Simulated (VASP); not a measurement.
Here is a VASP 6.6.1 calculation.

Contents of POSCAR:

```
Cd3Au
1.0
    1.5349650000     -2.8270780000      0.0000000000
    1.5349650000      2.8270780000      0.0000000000
    0.0000000000      0.0000000000      9.9605070000
Cd Au
3 1
Direct
    0.5000000000      0.5000000000      0.7592150000
    0.0000000000      0.0000000000      0.5000000000
    0.5000000000      0.5000000000      0.2407850000
    0.0000000000      0.0000000000      0.0000000000
```

File INCAR.step1:

```
SYSTEM = Cd3Au
PREC     = Accurate       ! precision mode
ENCUT    = 520            ! plane-wave cutoff, eV
ISMEAR   = 0              ! smearing method
SIGMA    = 0.1            ! smearing width, eV
LREAL    = .False.        ! projectors in reciprocal space
LASPH    = .True.         ! aspherical terms in the spheres
NELM     = 80             ! most SCF steps
NBANDS   = 32             ! bands
GGA      = PE             ! functional
ALGO     = Normal         ! electronic algorithm
EDIFF    = 1E-4           ! SCF threshold, eV
LWAVE    = .True.         ! write WAVECAR
LCHARG   = .False.        ! write CHGCAR
```

Contents of INCAR.step2:

```
SYSTEM = Cd3Au
PREC     = Accurate       ! precision mode
ENCUT    = 520            ! plane-wave cutoff, eV
EDIFF    = 1E-6           ! SCF threshold, eV
ISMEAR   = 0              ! smearing method
SIGMA    = 0.1            ! smearing width, eV
LREAL    = .False.        ! projectors in reciprocal space
LASPH    = .True.         ! aspherical terms in the spheres
NELM     = 80             ! most SCF steps
ALGO     = Normal         ! electronic algorithm
ISIF     = 2              ! what is computed and relaxed
LWAVE    = .False.        ! write WAVECAR
LCHARG   = .True.         ! write CHGCAR
METAGGA  = R2SCAN         ! meta-GGA
LMIXTAU  = .True.       
LELF     = .True.         ! ELF
LVHAR    = .True.       
NBANDS   = 32             ! bands
ISTART   = 1
```

Contents of KPOINTS:

```
regular mesh
0
Gamma
  6 6 2
  0 0 0
```

Potentials or basis: VASP PAW PBE potentials, release 64 (Cd, Au).

The run is started by

```sh
$ cat potpaw_PBE.64/Cd/POTCAR potpaw_PBE.64/Au/POTCAR > POTCAR
$ cp INCAR.step1 INCAR
$ mpirun -np 1 vasp_std > vasp.out
$ cp INCAR.step2 INCAR
$ mpirun -np 1 vasp_std > vasp.out
```

**Question.** Predict the band gap on the k mesh.

**Answer.** None (metal or under the smearing width).

**Question.** What does it give for the largest force?

**Answer.** 0.237 eV/Å.

Stress tensor (GPa, compression positive):
```
-4.98  0.00  0.00
 0.00  0.57  0.00
 0.00  0.00 -2.65
```

Caveat: the k mesh is coarse (spacing up to 0.39 Å⁻¹), so the values aren't converged; the PAW data sets were made with another functional, which shifts forces and pressure a little. Spin-orbit coupling is left out, which matters for the levels of Au.

Time and hardware: the r2SCAN single point behind this (4 atoms in its input) took 3.7 min of wall time on one MPI rank of Intel Xeon Platinum 8375C (Ice Lake). The host was shared with other jobs, which can slow a run.
